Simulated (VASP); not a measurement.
## In2Au: single point with PBEsol

Crystal: In2Au.

```
In Au
1.0
     0.00000    2.49127    2.49127
     2.49127    0.00000    2.49127
     2.49127    2.49127    0.00000
In Au
2 1
Direct
  0.25000 0.25000 0.25000
  0.75000 0.75000 0.75000
  0.00000 0.00000 0.00000
```

This cell differs from its parent crystal: volume scaled by 0.45.

| Item | Value |
| --- | --- |
| Program | VASP 6.6.1 |
| Task | single point |
| Functional | PBEsol |
| Potentials or basis | VASP PAW PBE potentials, release 64 (In_d, Au) |
| Cutoff | 520 eV |
| k mesh | 10 × 10 × 10 |
| Occupations | fermi-dirac, width 0.05 eV |
| Spin | no spin polarisation |
| Dipole correction | no |
| Further INCAR settings | ALGO = Normal; EDIFF = 1e-06; NBANDS = 26 |

```json
{
  "Pressure": "529.8 GPa"
}
```

Levels at points of the mesh, in eV from the Fermi level:
```csv
k point,band 17,band 18,band 19,band 20,band 21,band 22
"(0.00, 0.00, 0.00)",3.93,4.45,4.45,4.45,5.20,5.47
"(0.50, 0.00, 0.00)",-8.21,0.90,0.90,1.78,6.05,6.05
"(0.50, 0.50, 0.00)",-7.14,-6.32,-6.32,2.56,4.12,11.40
```

It took 22 s on 1 thread of Intel(R) Xeon(R) 6975P-C (Granite Rapids), on a shared host, peak memory 0.18 GiB.

Caveat: the PAW data sets were made with another functional, which shifts forces and pressure a little; spin-orbit coupling is left out, which moves the levels of the heavy elements.
